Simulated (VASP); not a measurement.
Wanted: the native input for a VASP 6.6.1 run.

- Task: single point
- Functional: PBEsol
- Potentials or basis: VASP PAW PBE potentials, release 64 (Nb_sv, Ti_sv, C)
- Cutoff: 900 eV
- k mesh: 15 × 15 × 15
- Occupations: methfessel-paxton, width 0.1 eV
- Spin: no spin polarisation
- Further INCAR settings: ADDGRID = False; ALGO = Normal; EDIFF = 1e-08

The structure of TiNbC2 lies in POSCAR:

```
TiNbC2
1.0
    1.5652178648      0.9036789556      5.0966946444
   -1.5652178648      0.9036789556      5.0966946444
    0.0000000000     -1.8073579112      5.0966946444
Nb Ti C
1 1 2
Direct
    0.0000000000      0.0000000000      0.0000000000
    0.5000000000      0.5000000000      0.5000000000
    0.2475688000      0.2475688000      0.2475688000
    0.7524312000      0.7524312000      0.7524312000
```

The cell comes from a database or a generator and needn't be the stable form of this composition.

The input as run:

INCAR

```
ADDGRID = F ; ALGO = Normal
EDIFF = 1E-8 ; ENCUT = 900
GGA = PS ; ISIF = 2
ISMEAR = 1 ; LASPH = T
LCHARG = F ; LREAL = F
LWAVE = F ; NELM = 100
PREC = Accurate ; SIGMA = 0.1
```

KPOINTS

```
k-points
0
Gamma
  15 15 15
```

Potentials or basis: VASP PAW PBE potentials, release 64 (Nb_sv, Ti_sv, C).

Launch:

```console
$ cat potpaw_PBE.64/Nb_sv/POTCAR potpaw_PBE.64/Ti_sv/POTCAR potpaw_PBE.64/C/POTCAR > POTCAR
$ mpirun -np 1 vasp_std > vasp.out
```

Results of the run:

```
Pressure               : -9.1 GPa
Largest force          : 0.240 eV/Å
Band gap on the k mesh : none (metal or under the smearing width)
```

Caveat: the PAW data sets were made with another functional, which shifts forces and pressure a little.

It took 68 min on 1 thread of Intel(R) Xeon(R) Platinum 8375C CPU @ 2.90GHz (Ice Lake), with other jobs on the host, peak memory 0.99 GiB.
